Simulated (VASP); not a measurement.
# NbRu (P4/mmm) in VASP: further runs

NbRu is run at these levels: r2SCAN; tasks: single point.

All numbers are computed with VASP 6.6.1; they aren't measurements. Logs are shortened: lines on timing, memory, paths and dates and some standing lists are left out, and cuts for length are marked.

## 1. The cell of the first run

The structure is tetragonal, space group P4/mmm (No. 123). The conventional cell has a = 2.760 Å, b = 2.760 Å, c = 3.515 Å, α = 90.00°, β = 90.00°, γ = 90.00°. Within 3.6 Å of Nb (site symmetry 4/mmm) lie 8 Ru at 2.63 Å and 6 Nb at 2.76 to 3.52 Å. Ru (site symmetry 4/mmm) has 8 Nb at 2.63 Å and 6 Ru at 2.76 to 3.52 Å within 3.6 Å.

## 2. Single point, r2SCAN (strain -0.080 along x and y, +0.040 along z)

POSCAR

```
NbRu
1.0
    2.7600000000      0.0000000000      0.0000000000
    0.0000000000      2.7600000000      0.0000000000
    0.0000000000      0.0000000000      3.5152000000
Nb Ru
1 1
Direct
    0.0000000000      0.0000000000      0.0000000000
    0.5000000000      0.5000000000      0.5000000000
```

INCAR.step1

```
SYSTEM = NbRu
PREC = Accurate ; ENCUT = 550
ISMEAR = 0 ; SIGMA = 0.15
LREAL = .False. ; LASPH = .True.
NELM = 120 ; NBANDS = 20
GGA = PE ; ALGO = Normal
EDIFF = 1E-5 ; LWAVE = .True.
LCHARG = .False. ; GGA_COMPAT = .False.
```

INCAR.step2

```
SYSTEM = NbRu
PREC = Accurate ; ENCUT = 550
EDIFF = 1E-6 ; ISMEAR = 0
SIGMA = 0.15 ; LREAL = .False.
LASPH = .True. ; NELM = 120
ALGO = Normal ; ISIF = 2
LWAVE = .False. ; LCHARG = .True.
METAGGA = R2SCAN ; LMIXTAU = .True.
LELF = .True. ; LVHAR = .True.
NBANDS = 20 ; ISTART = 1
GGA_COMPAT = .False.
```

KPOINTS

```
Automatic mesh
0
Gamma
  16 16 14
  0 0 0
```

Potentials or basis: VASP PAW PBE potentials, release 64 (Nb_sv, Ru_pv).

Launch:

```console
$ cat potpaw_PBE.64/Nb_sv/POTCAR potpaw_PBE.64/Ru_pv/POTCAR > POTCAR
$ cp INCAR.step1 INCAR
$ mpirun -np 1 vasp_std > vasp.out
$ cp INCAR.step2 INCAR
$ mpirun -np 1 vasp_std > vasp.out
```

OUTCAR:

```text
SYSTEM = NbRu
   PREC = Accurate
   ENCUT = 550
   EDIFF = 1E-6
   ISMEAR = 0
   LREAL = .False.
   LASPH = .True.
   NELM = 120
   ISIF = 2
   METAGGA = R2SCAN
   ISTART = 1

 ion  position               nearest neighbor table
   1  0.000  0.000  0.000-   2 2.63   2 2.63   2 2.63   2 2.63   2 2.63   2 2.63   2 2.63   2 2.63

   2  0.500  0.500  0.500-   1 2.63   1 2.63   1 2.63   1 2.63   1 2.63   1 2.63   1 2.63   1 2.63

  LATTYP: Found a simple tetragonal cell.
 ALAT       =     2.7600000000
 C/A-ratio  =     1.2736231884

  Lattice vectors:

 A1 = (   2.7600000000,   0.0000000000,   0.0000000000)
 A2 = (   0.0000000000,   2.7600000000,   0.0000000000)
 A3 = (   0.0000000000,   0.0000000000,   3.5152000000)

Analysis of symmetry for initial positions (statically):
=====================================================================
 Subroutine PRICEL returns:
 Original cell was already a primitive cell.

 Routine SETGRP: Setting up the symmetry group for a
 simple tetragonal supercell.

 Subroutine GETGRP returns: Found 16 space group operations
 (whereof 16 operations were pure point group operations)
 out of a pool of 16 trial point group operations.

The static configuration has the point symmetry D_4h.

Analysis of symmetry for dynamics (positions and initial velocities):
=====================================================================
 Subroutine PRICEL returns:
 Original cell was already a primitive cell.

 Routine SETGRP: Setting up the symmetry group for a
 simple tetragonal supercell.

 Subroutine GETGRP returns: Found 16 space group operations
 (whereof 16 operations were pure point group operations)
 out of a pool of 16 trial point group operations.

The dynamic configuration has the point symmetry D_4h.

 Subroutine INISYM returns: Found 16 space group operations
 (whereof 16 operations are pure point group operations),
 and found     1 'primitive' translations

----------------------------------------------------------------------------------------

                                     Primitive cell

  volume of cell :      26.7774

  direct lattice vectors                    reciprocal lattice vectors
     2.760000000  0.000000000  0.000000000     0.362318841  0.000000000  0.000000000
     0.000000000  2.760000000  0.000000000     0.000000000  0.362318841  0.000000000
     0.000000000  0.000000000  3.515200000     0.000000000  0.000000000  0.284478835

  length of vectors
     2.760000000  2.760000000  3.515200000     0.362318841  0.362318841  0.284478835

  position of ions in fractional coordinates (direct lattice)
     0.000000000  0.000000000  0.000000000
     0.500000000  0.500000000  0.500000000

  ion indices of the primitive-cell ions
   primitive index   ion index
                 1           1
                 2           2

----------------------------------------------------------------------------------------

 KPOINTS: Automatic mesh

Automatic generation of k-mesh.
 Grid dimensions read from file:
 generate k-points for:   16   16   14

 Generating k-lattice:

  Cartesian coordinates                     Fractional coordinates (reciprocal lattice)
     0.022644928  0.000000000  0.000000000     0.062500000  0.000000000  0.000000000
     0.000000000  0.022644928  0.000000000     0.000000000  0.062500000  0.000000000
     0.000000000  0.000000000  0.020319917     0.000000000  0.000000000  0.071428571

  Length of vectors
     0.022644928  0.022644928  0.020319917

  Shift w.r.t. Gamma in fractional coordinates (k-lattice)
     0.000000000  0.000000000  0.000000000

 Subroutine IBZKPT returns following result:
 ===========================================

 Found    360 irreducible k-points:

 Following reciprocal coordinates:
            Coordinates               Weight
  0.000000  0.000000  0.000000      1.000000
  0.062500  0.000000  0.000000      4.000000
  0.125000  0.000000  0.000000      4.000000
  0.187500  0.000000  0.000000      4.000000
  0.250000  0.000000  0.000000      4.000000
  0.312500  0.000000  0.000000      4.000000
[... 16 lines left out ...]
  0.437500  0.125000  0.000000      8.000000
  0.500000  0.125000  0.000000      4.000000
 [... further k-points ...]
   k-points           NKPTS =    360   k-points in BZ     NKDIM =    360   number of bands    NBANDS=     20
   number of dos      NEDOS =    301   number of ions     NIONS =      2
   total plane-waves  NPLWV =  16128
   dimension x,y,z NGX =    24 NGY =   24 NGZ =   28
   dimension x,y,z NGXF=    48 NGYF=   48 NGZF=   56
   ions per type =               1   1
   NGX,Y,Z   is equivalent  to a cutoff of  14.46, 14.46, 13.24 a.u.
   NGXF,Y,Z  is equivalent  to a cutoff of  28.91, 28.91, 26.48 a.u.
 SYSTEM =  NbRu
   PREC   = accura    normal or accurate (medium, high low for compatibility)
   ISTART =      1    job   : 0-new  1-cont  2-samecut
   ICHARG =      0    charge: 1-file 2-atom 10-const
   ISPIN  =      1    spin polarized calculation?
   LNONCOLLINEAR =      F non collinear calculations
   LSORBIT =      F    spin-orbit coupling
   LASPH  =      T    aspherical Exc in radial PAW
   ENCUT  =  550.0 eV  40.42 Ry    6.36 a.u.   5.28  5.28  6.72*2*pi/ulx,y,z
   NELM   =    120;   NELMIN=  2; NELMDL=  0     # of ELM steps
   EDIFF  = 0.1E-05   stopping-criterion for ELM
   LREAL  =      F    real-space projection
   EDIFFG = 0.1E-04   stopping-criterion for IOM
   NSW    =      0    number of steps for IOM
   IBRION =     -1    ionic relax: 0-MD 1-quasi-New 2-CG
   NFREE  =      0    steps in history (QN), initial steepest desc. (CG)
   ISIF   =      2    stress and relaxation
   ISYM   =      2    0-nonsym 1-usesym 2-fastsym
   POTIM  = 0.5000    time-step for ionic-motion
   TEBEG  =    0.0;   TEEND  =   0.0 temperature during run
   PSTRESS=    0.0 pullay stress
   NELECT =      27.0000    total number of electrons
   NUPDOWN=      -1.0000    fix difference up-down
   EMIN   =  10.00;   EMAX   =-10.00  energy-range for DOS
   EFERMI =   0.00;   METHOD = LEGACY
   ISMEAR =     0;   SIGMA  =   0.15  broadening in eV -4-tet -1-fermi 0-gaus
   EFERMI_NEDOS =   21; number of points for ismear=-14 and -15
   IALGO  =     38    algorithm
   IMIX   =      4    mixing-type and parameters
     AMIX     =   0.40;   BMIX     =  1.00
     AMIX_MAG =   1.60;   BMIX_MAG =  1.00
  volume/ion in A,a.u.               =      13.39        90.35
  Fermi-wavevector in a.u.,A,eV,Ry     =   1.641623  3.102217 36.666682  2.694925
  Thomas-Fermi vector in A             =   2.732062
   LORBIT       =      0    0 simple, 1 ext, 2 COOP (PROOUT), +10 PAW based schemes
   METAGGA = R2SCAN    functional components
   LHFCALC =     F    Hartree Fock is set to
   AEXX    =    0.0000 exact exchange contribution
   IVDW    =     0    specifies the selected vdW correction
   LEPSILON=     F    determine dielectric tensor
   LRPA    =     F    only Hartree local field effects (RPA)
 non-spin polarized calculation
 Gauss-broadening in eV      SIGMA  =   0.15
  energy-cutoff  :      550.00
  volume of cell :       26.78
 maximum number of plane-waves:       802
 NGX is ok and might be reduce to    24
   NGX = 11   NGY = 11   NGZ = 13

 number of electron      27.0000003 magnetization

 Free energy of the ion-electron system (eV)
  ---------------------------------------------------
  ext. energy  EPLUGINS =         0.00000000
  ---------------------------------------------------
  free energy    TOTEN  =       -49.86455847 eV

  energy without entropy =      -49.84021917  energy(sigma->0) =      -49.85238882

 E-fermi :  14.7187     XC(G=0): -15.4661

 val. band max:       14.7177428718   @ k =   0.1875   0.1250   0.5000
 cond. band min:      14.7209103334   @ k =   0.1875   0.1250   0.4286
 fundamental gap:      0.0031674616
 Fermi energy:        14.7186928705

 k-point     1 :       0.0000    0.0000    0.0000
  band No.  band energies     occupation
      1     -41.8284      2.00000
      2     -29.3224      2.00000
      3     -28.9340      2.00000
      4     -28.9340      2.00000
      5     -17.1208      2.00000
      6     -16.5515      2.00000
[... 12 lines left out ...]
     19      21.4973      0.00000
     20      24.2605      0.00000

 k-point     2 :       0.0625    0.0000    0.0000
  band No.  band energies     occupation
      1     -41.8223      2.00000
      2     -29.3190      2.00000
      3     -28.9522      2.00000
      4     -28.9320      2.00000
      5     -17.1198      2.00000
      6     -16.6114      2.00000
[... 12 lines left out ...]
     19      22.6394      0.00000
     20      24.2605      0.00000

 k-point     3 :       0.1250    0.0000    0.0000
  band No.  band energies     occupation
      1     -41.8047      2.00000
      2     -29.3091      2.00000
      3     -29.0038      2.00000
      4     -28.9261      2.00000
      5     -17.1168      2.00000
      6     -16.7796      2.00000
[... 12 lines left out ...]
     19      24.2602      0.00000
     20      24.2654      0.00000

 k-point     4 :       0.1875    0.0000    0.0000
  band No.  band energies     occupation
      1     -41.7783      2.00000
      2     -29.2943      2.00000
      3     -29.0803      2.00000
      4     -28.9173      2.00000
      5     -17.1124      2.00000
      6     -17.0250      2.00000
[... 12 lines left out ...]
     19      24.2627      0.00000
     20      25.9619      0.00000

 k-point     5 :       0.2500    0.0000    0.0000
  band No.  band energies     occupation
      1     -41.7469      2.00000
      2     -29.2768      2.00000
      3     -29.1694      2.00000
      4     -28.9069      2.00000
      5     -17.3058      2.00000
      6     -17.1074      2.00000
[... 12 lines left out ...]
     19      24.2562      0.00000
     20      24.7368      0.00000
[... 353 lines left out ...]
      6     -17.0815      2.00000
[... 12 lines left out ...]
     19      24.2547      0.00000
     20      24.5915      0.00000

 k-point    22 :       0.3750    0.1250    0.0000
  band No.  band energies     occupation
      1     -41.6626      2.00000
      2     -29.3284      2.00000
      3     -29.2350      2.00000
      4     -28.9632      2.00000
      5     -17.7631      2.00000
      6     -17.0733      2.00000
[... 12 lines left out ...]
     19      23.7438      0.00000
     20      24.2636      0.00000

 k-point    23 :       0.4375    0.1250    0.0000
  band No.  band energies     occupation
      1     -41.6442      2.00000
      2     -29.3778      2.00000
      3     -29.2255      2.00000
      4     -28.9581      2.00000
      5     -17.9069      2.00000
      6     -17.0679      2.00000
[... 12 lines left out ...]
     19      23.3327      0.00000
     20      24.2614      0.00000

 k-point    24 :       0.5000    0.1250    0.0000
  band No.  band energies     occupation
      1     -41.6378      2.00000
      2     -29.3951      2.00000
      3     -29.2222      2.00000
      4     -28.9563      2.00000
      5     -17.9569      2.00000
      6     -17.0660      2.00000
[... 12 lines left out ...]
     19      23.2552      0.00000
     20      24.2607      0.00000

 [... further k-points ...]

------------------------ aborting loop because EDIFF is reached ----------------------------------------

  FORCE on cell =-STRESS in cart. coord.  units (eV):
  Direction    XX          YY          ZZ          XY          YZ          ZX
  --------------------------------------------------------------------------------------
  -------------------------------------------------------------------------------------
  Total       10.0709849     10.0709849      8.0089399      0.0000000      0.0000000     -0.0000000
  in kB      602.5794577    602.5794577    479.2006640      0.0000000      0.0000000     -0.0000000
  external PRESSURE =     561.4531931 kB  Pullay stress =       0.0000000 kB

 VOLUME and BASIS-vectors are now :
 -----------------------------------------------------------------------------
  energy-cutoff  :      550.00
  volume of cell :       26.78
      direct lattice vectors                 reciprocal lattice vectors
     2.760000000  0.000000000  0.000000000     0.362318841  0.000000000  0.000000000
     0.000000000  2.760000000  0.000000000     0.000000000  0.362318841  0.000000000
     0.000000000  0.000000000  3.515200000     0.000000000  0.000000000  0.284478835

 POSITION                                       TOTAL-FORCE (eV/Angst)
 -----------------------------------------------------------------------------------
      0.00000      0.00000      0.00000         0.000000      0.000000      0.000000
      1.38000      1.38000      1.75760         0.000000      0.000000      0.000000
 -----------------------------------------------------------------------------------
    total drift:                                0.000000      0.000000     -0.000000

  FREE ENERGIE OF THE ION-ELECTRON SYSTEM (eV)
  ---------------------------------------------------
  free  energy   TOTEN  =       -49.8645584742 eV

  energy  without entropy=      -49.8402191681  energy(sigma->0) =      -49.85238882
```

Run time: 21 min. Hardware: 1 thread of Oxide Virtual Turin-like, shared host; peak memory 0.29 GiB.

Results:

- Free energy: -49.8646 eV
- Pressure: 56.1 GPa
- Band gap on the k mesh: zero (an odd number of electrons rules out a gap without spin polarisation)

Caveat: the cell differs from its parent crystal (strain -0.080 along x and y, +0.040 along z); the stress differs along the axes, from 48 to 60 GPa; the PAW data sets were made with another functional, which shifts forces and pressure a little.

(Part 1 of 2 ends here.)
